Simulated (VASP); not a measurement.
# Si (I4_1/amd) in VASP: further runs, part 2 of 2

VASP 6.6.1.

### Step 5. Relaxation of cell and atoms, PBEsol+D4

This run uses another cell than the first one, of 14.95 Å³/atom, 0.986 times its volume.

Input file INCAR:

```
SYSTEM = Si
  PREC = Accurate
  ENCUT = 600
  EDIFF = 1E-6
  ISMEAR = -1
  SIGMA = 0.05
  LREAL = .False.
  LASPH = .True.
  NELM = 80
  ALGO = Normal
  ISIF = 3
  LWAVE = .False.
  LCHARG = .False.
  GGA = PS
  IVDW = 13
  IBRION = 2
  NSW = 60
  EDIFFG = -0.01
```

Input file KPOINTS:

```
Automatic mesh
0
Gamma
  11 11 11
  0 0 0
```

Input file POSCAR:

```
Si
1.0
   -2.3713723045      2.3713723045      1.3292653899
    2.3713723045     -2.3713723045      1.3292653899
    2.3713723045      2.3713723045     -1.3292653899
Si
2
Direct
    0.5000000000      0.5000000000      0.0000000000
    0.2500000000      0.7500000000      0.5000000000
```

Potentials or basis: VASP PAW PBE potentials, release 64 (Si).

Started as:

```console
cat potpaw_PBE.64/Si/POTCAR > POTCAR
mpirun -np 1 vasp_std > vasp.out
```

OUTCAR:

```text
SYSTEM = Si
   PREC = Accurate
   ENCUT = 600
   EDIFF = 1E-6
   ISMEAR = -1
   LREAL = .False.
   LASPH = .True.
   NELM = 80
   ISIF = 3
   GGA = PS
   IVDW = 13
   IBRION = 2
   NSW = 60
   EDIFFG = -0.01

 ion  position               nearest neighbor table
   1  0.500  0.500  0.000-   2 2.46   2 2.46   2 2.46   2 2.46   2 3.10   2 3.10   2 3.10   2 3.10

   2  0.250  0.750  0.500-   1 2.46   1 2.46   1 2.46   1 2.46   1 3.10   1 3.10   1 3.10   1 3.10

  LATTYP: Found a body centered tetragonal cell.
 ALAT       =     4.7427446090
 C/A-ratio  =     0.5605468983

  Lattice vectors:

 A1 = (  -2.3713723045,   2.3713723045,   1.3292653899)
 A2 = (   2.3713723045,  -2.3713723045,   1.3292653899)
 A3 = (   2.3713723045,   2.3713723045,  -1.3292653899)

Analysis of symmetry for initial positions (statically):
=====================================================================
 Subroutine PRICEL returns:
 Original cell was already a primitive cell.

 Routine SETGRP: Setting up the symmetry group for a
 body centered tetragonal supercell.

 Subroutine GETGRP returns: Found 16 space group operations
 (whereof  8 operations were pure point group operations)
 out of a pool of 16 trial point group operations.

The static configuration has the point symmetry D_2d.
 The point group associated with its full space group is D_4h.

Analysis of symmetry for dynamics (positions and initial velocities):
[... 274 lines left out ...]
  FREE ENERGIE OF THE ION-ELECTRON SYSTEM (eV)
  ---------------------------------------------------
  free  energy   TOTEN  =       -11.6098405759 eV

  energy  without entropy=      -11.6028965930  energy(sigma->0) =      -11.60636858

[... ionic steps 4 to 7 ...]

--------------------------------------- Ionic step        8  -------------------------------------------

 number of electron       8.0000000 magnetization

------------------------ aborting loop because EDIFF is reached ----------------------------------------
[... 75 lines left out ...]
--------------------------------------- Ionic step       10  -------------------------------------------

 number of electron       8.0000000 magnetization

 Free energy of the ion-electron system (eV)
  ---------------------------------------------------
  ext. energy  EPLUGINS =         0.00000000
  ---------------------------------------------------
  free energy    TOTEN  =       -11.11506153 eV

  energy without entropy =      -11.10894493  energy(sigma->0) =      -11.11200323

 E-fermi :   9.5847     XC(G=0): -11.1188

 val. band max:        9.5526957061   @ k =   0.2727   0.0000  -0.0000
 cond. band min:       9.5874093896   @ k =   0.4545   0.3636   0.0000
 fundamental gap:      0.0347136835
 Fermi energy:         9.5846522877

 k-point     1 :       0.0000    0.0000    0.0000
  band No.  band energies     occupation
      1      -4.4987      2.00000
      2       6.8447      2.00000
      3       6.8447      2.00000
      4       7.2439      2.00000
      5      10.8388      0.00000
      6      17.3549      0.00000
      7      18.4852      0.00000
      8      18.4852      0.00000
[... 243 lines left out ...]
 k-point    24 :      -0.1818    0.1818    0.0000
  band No.  band energies     occupation
      1      -4.0843      2.00000
      2       3.6124      2.00000
      3       7.2229      2.00000
      4       9.0462      1.99996
      5      13.3241      0.00000
      6      14.3699      0.00000
      7      16.3136      0.00000
      8      19.4184      0.00000

 [... further k-points ...]

------------------------ aborting loop because EDIFF is reached ----------------------------------------

  DFT-D4 for vdW energy calculation

  Edisp (eV):   -0.50316
[... 25 lines left out ...]
  FREE ENERGIE OF THE ION-ELECTRON SYSTEM (eV)
  ---------------------------------------------------
  free  energy   TOTEN  =       -11.6182212721 eV

  energy  without entropy=      -11.6121046684  energy(sigma->0) =      -11.61516297

 reached required accuracy - stopping structural energy minimisation
```

OSZICAR:

```text
N       E                     dE             d eps       ncg     rms          rms(c)
DAV:   1     0.519806350258E+01    0.51981E+01   -0.38436E+03  2016   0.943E+02
[... 63 lines left out ...]
DAV:   4    -0.111165536946E+02    0.10722E-06   -0.39096E-07  2112   0.639E-03
   9 F= -.11618086E+02 E0= -.11614996E+02  d E =0.599964E-04
       N       E                     dE             d eps       ncg     rms          rms(c)
DAV:   1    -0.111151092261E+02    0.14446E-02   -0.25171E-03  2768   0.300E-01    0.482E-02
DAV:   2    -0.111150777290E+02    0.31497E-04   -0.24570E-05  2456   0.403E-02    0.273E-02
DAV:   3    -0.111150614840E+02    0.16245E-04   -0.24613E-05  2336   0.291E-02    0.892E-03
DAV:   4    -0.111150615331E+02   -0.49031E-07   -0.11852E-07  1304   0.360E-03
  10 F= -.11618221E+02 E0= -.11615163E+02  d E =-.757730E-04
```

CONTCAR:

```text
Si
   1.00000000000000
    -2.3925451902153640    2.3925451902153640    1.2834307454438258
     2.3925451902153640   -2.3925451902153640    1.2834307454438258
     2.3925451902153640    2.3925451902153640   -1.2834307454438258
  Si
     2
Direct
     0.5000000000000000    0.5000000000000000    0.0000000000000000
     0.2500000000000000    0.7500000000000000    0.5000000000000000

  0.00000000E+00  0.00000000E+00  0.00000000E+00
  0.00000000E+00  0.00000000E+00  0.00000000E+00
```

Run time: 4.5 min. Hardware: 1 thread of Intel Xeon 8259CL, shared host; peak memory 0.18 GiB.

What came out:

```yaml
Free_energy: -11.6182 eV
Relaxed_volume: 14.69 Å³/atom
Relaxed_cell: a = 3.619 Å, b = 3.619 Å, c = 3.619 Å, α = 97.23°, β = 97.23°, γ = 138.46°
Space_group_after_relaxing_to_0.05_Å: I4_1/amd (No. 141)
Energy_gained_by_relaxing: 6.1 meV/atom
Ionic_steps: 10
Pressure_after_relaxing: 0.0 GPa
Band_gap_on_the_k_mesh: none (metal or under the smearing width)
Dispersion_energy_per_atom: -0.252 eV
```

The path:
```csv
step,energy change (eV),largest force (eV/Å),pressure (GPa),volume (Å³)
1,0.0000,0.0000,-1.68,29.90
2,-0.0037,0.0000,0.92,29.23
3,-0.0039,0.0000,0.49,29.33
4,-0.0061,0.0000,0.41,29.33
5,-0.0117,0.0000,0.31,29.31
6,-0.0112,0.0000,0.36,29.32
7,-0.0122,0.0000,0.32,29.31
8,-0.0122,0.0000,0.31,29.31
9,-0.0121,0.0000,-0.42,29.49
10,-0.0123,0.0000,-0.01,29.39
```

Final structure:
```xyz
2
Lattice="-2.3925 2.3925 1.2834 2.3925 -2.3925 1.2834 2.3925 2.3925 -1.2834" Properties=species:S:1:pos:R:3 pbc="T T T"
Si    0.0000    0.0000    1.2834
Si    2.3925    0.0000    0.6417
```

Caveat: the PAW data sets were made with another functional, which shifts forces and pressure a little; pairwise dispersion overbinds metals, which lowers pressure and volume.

### Step 6. Relaxation of cell and atoms, RPBE+D3(BJ)

This run uses another cell than the first one, of 14.95 Å³/atom, 0.986 times its volume.

Input file INCAR:

```
SYSTEM = Si
PREC     = Accurate       ! precision mode
ENCUT    = 600            ! plane-wave cutoff, eV
EDIFF    = 1E-7           ! SCF threshold, eV
ISMEAR   = -1             ! smearing method
SIGMA    = 0.05           ! smearing width, eV
LREAL    = .False.        ! projectors in reciprocal space
LASPH    = .True.         ! aspherical terms in the spheres
NELM     = 60             ! most SCF steps
ALGO     = Normal         ! electronic algorithm
ISIF     = 3              ! what is computed and relaxed
LWAVE    = .False.        ! write WAVECAR
LCHARG   = .False.        ! write CHGCAR
GGA      = RP             ! functional
IVDW     = 12             ! dispersion correction
IBRION   = 2              ! ionic algorithm
NSW      = 60             ! ionic steps
EDIFFG   = -0.01          ! ionic threshold
```

Input file KPOINTS:

```
regular mesh
0
Gamma
  11 11 11
  0 0 0
```

POSCAR is that of step 5.

Potentials or basis: VASP PAW PBE potentials, release 64 (Si).

Started as:

```console
cat potpaw_PBE.64/Si/POTCAR > POTCAR
mpirun -np 1 vasp_std > vasp.out
```

OUTCAR:

```text
SYSTEM = Si
   PREC = Accurate
   ENCUT = 600
   EDIFF = 1E-7
   ISMEAR = -1
   LREAL = .False.
   LASPH = .True.
   NELM = 60
   ISIF = 3
   GGA = RP
   IVDW = 12
   IBRION = 2
   NSW = 60
   EDIFFG = -0.01
 IVDW          = 12

 ion  position               nearest neighbor table
   1  0.500  0.500  0.000-   2 2.46   2 2.46   2 2.46   2 2.46   2 3.10   2 3.10   2 3.10   2 3.10

   2  0.250  0.750  0.500-   1 2.46   1 2.46   1 2.46   1 2.46   1 3.10   1 3.10   1 3.10   1 3.10

  LATTYP: Found a body centered tetragonal cell.
 ALAT       =     4.7427446090
 C/A-ratio  =     0.5605468983

  Lattice vectors:

 A1 = (  -2.3713723045,   2.3713723045,   1.3292653899)
 A2 = (   2.3713723045,  -2.3713723045,   1.3292653899)
 A3 = (   2.3713723045,   2.3713723045,  -1.3292653899)

Analysis of symmetry for initial positions (statically):
=====================================================================
 Subroutine PRICEL returns:
 Original cell was already a primitive cell.

 Routine SETGRP: Setting up the symmetry group for a
 body centered tetragonal supercell.

 Subroutine GETGRP returns: Found 16 space group operations
 (whereof  8 operations were pure point group operations)
 out of a pool of 16 trial point group operations.

The static configuration has the point symmetry D_2d.
 The point group associated with its full space group is D_4h.

Analysis of symmetry for dynamics (positions and initial velocities):
[... 168 lines left out ...]
 fundamental gap:      0.0248580408
 Fermi energy:         9.4838002089

 k-point     1 :       0.0000    0.0000    0.0000
  band No.  band energies     occupation
      1      -4.4347      2.00000
      2       7.0242      2.00000
      3       7.0242      2.00000
      4       7.7777      2.00000
      5      10.9838      0.00000
      6      16.9662      0.00000
      7      18.6716      0.00000
      8      18.6727      0.00000
[... 366 lines left out ...]
  FREE ENERGIE OF THE ION-ELECTRON SYSTEM (eV)
  ---------------------------------------------------
  free  energy   TOTEN  =       -13.5963645248 eV

  energy  without entropy=      -13.5907584218  energy(sigma->0) =      -13.59356147

[... ionic steps 4 to 7 ...]

--------------------------------------- Ionic step        8  -------------------------------------------

 number of electron       8.0000000 magnetization

------------------------ aborting loop because EDIFF is reached ----------------------------------------
[... 75 lines left out ...]
--------------------------------------- Ionic step       10  -------------------------------------------

 number of electron       8.0000000 magnetization

 Free energy of the ion-electron system (eV)
  ---------------------------------------------------
  ext. energy  EPLUGINS =         0.00000000
  ---------------------------------------------------
  free energy    TOTEN  =        -9.23253592 eV

  energy without entropy =       -9.22714036  energy(sigma->0) =       -9.22983814

 E-fermi :  11.6395     XC(G=0): -11.6196

 val. band max:       11.6018033038   @ k =   0.3636   0.1818   0.0000
 cond. band min:      11.6492006301   @ k =   0.1818   0.0909   0.0909
 fundamental gap:      0.0473973262
 Fermi energy:        11.6395121746

 k-point     1 :       0.0000    0.0000    0.0000
  band No.  band energies     occupation
      1      -3.7615      2.00000
      2       8.5549      2.00000
      3       8.5549      2.00000
      4       9.7657      2.00000
      5      12.2399      0.00001
      6      19.6074      0.00000
      7      21.8477      0.00000
      8      21.8477      0.00000
[... 286 lines left out ...]
  FREE ENERGIE OF THE ION-ELECTRON SYSTEM (eV)
  ---------------------------------------------------
  free  energy   TOTEN  =       -13.6104561697 eV

  energy  without entropy=      -13.6050606105  energy(sigma->0) =      -13.60775839

 reached required accuracy - stopping structural energy minimisation
```

OSZICAR:

```text
N       E                     dE             d eps       ncg     rms          rms(c)
DAV:   1     0.658001812293E+01    0.65800E+01   -0.38427E+03  2016   0.943E+02
DAV:   2    -0.947306368543E+01   -0.16053E+02   -0.15670E+02  2976   0.810E+01
[... 75 lines left out ...]
DAV:   4    -0.925788316907E+01   -0.77628E-07   -0.66615E-07  2936   0.820E-03
   9 F= -.13610092E+02 E0= -.13607407E+02  d E =-.169787E-05
       N       E                     dE             d eps       ncg     rms          rms(c)
DAV:   1    -0.923261087409E+01    0.25272E-01   -0.48122E-03  2776   0.439E-01    0.826E-02
DAV:   2    -0.923256158132E+01    0.49293E-04   -0.32615E-05  2624   0.515E-02    0.482E-02
DAV:   3    -0.923253589006E+01    0.25691E-04   -0.32054E-05  2536   0.368E-02    0.179E-02
DAV:   4    -0.923253592308E+01   -0.33022E-07   -0.17246E-07  2888   0.420E-03
  10 F= -.13610456E+02 E0= -.13607758E+02  d E =-.366030E-03
```

It took 5.4 min on 1 thread of Intel Xeon 8259CL, shared host; peak memory 0.19 GiB.

Results:

| Quantity | Value |
| --- | --- |
| Free energy | -13.6105 eV |
| Relaxed volume | 12.77 Å³/atom |
| Relaxed cell | a = 3.454 Å, b = 3.454 Å, c = 3.454 Å, α = 97.21°, β = 97.21°, γ = 138.50° |
| Space group after relaxing (to 0.05 Å) | I4_1/amd (No. 141) |
| Energy gained by relaxing | 158.8 meV/atom |
| Ionic steps | 10 |
| Pressure after relaxing | 0.0 GPa |
| Band gap on the k mesh | none (metal or under the smearing width) |
| Dispersion energy per atom | -2.189 eV |

Step by step:
```
step  energy change (eV)  largest force (eV/Å)  pressure (GPa)  volume (Å³)
   1              0.0000                0.0000          -19.31        29.90
   2             -0.1036                0.0000           25.69        22.76
   3             -0.3035                0.0000           -0.09        25.60
   4             -0.3035                0.0000            0.46        25.52
   5             -0.3157                0.0000            0.66        25.45
   6             -0.3171                0.0000            0.96        25.41
   7             -0.3172                0.0000            0.88        25.42
   8             -0.3172                0.0000            0.91        25.41
   9             -0.3172                0.0000           -0.86        25.67
  10             -0.3175                0.0000            0.02        25.54
```

Final structure:
```cif
data_structure
_symmetry_space_group_name_H-M 'P 1'
_symmetry_Int_Tables_number 1
_cell_length_a 3.4544
_cell_length_b 3.4544
_cell_length_c 3.4544
_cell_angle_alpha 97.211
_cell_angle_beta 97.211
_cell_angle_gamma 138.499
_cell_volume 25.54
loop_
_atom_site_label
_atom_site_type_symbol
_atom_site_fract_x
_atom_site_fract_y
_atom_site_fract_z
_atom_site_occupancy
Si1 Si 0.50000 0.50000 0.00000 1
Si2 Si 0.25000 0.75000 0.50000 1
```

Caveat: the PAW data sets were made with another functional, which shifts forces and pressure a little; pairwise dispersion overbinds metals, which lowers pressure and volume.

### Step 7. Overview

```tsv
task	level	cell	cutoff (eV)	smearing	gap on the mesh (eV)	pressure (GPa)	relaxed volume (Å³/atom)
single point	BLYP+D4	I4_1/amd, 15.17 Å³/atom	520	fermi-dirac 0.05 eV	none	0.4	-
single point	PBE	I4_1/amd, 14.95 Å³/atom	520	gaussian 0.03 eV	none	3.2	-
relaxation of cell and atoms	PBEsol+D3(BJ)	relaxed	600	fermi-dirac 0.05 eV	none	0.0	14.51
relaxation of cell and atoms	PBEsol+D4	relaxed	600	fermi-dirac 0.05 eV	none	0.0	14.69
relaxation of cell and atoms	RPBE+D3(BJ)	relaxed	600	fermi-dirac 0.05 eV	none	0.0	12.77
```

Alike in all rows: potentials or basis VASP PAW PBE potentials, release 64 (Si); no spin polarisation; k mesh 11 × 11 × 11.

Caveats: the PAW data sets were made with another functional, which shifts forces and pressure a little (some runs); pairwise dispersion overbinds metals, which lowers pressure and volume (some runs).

Absolute energies hang on the potentials; compare differences alone.
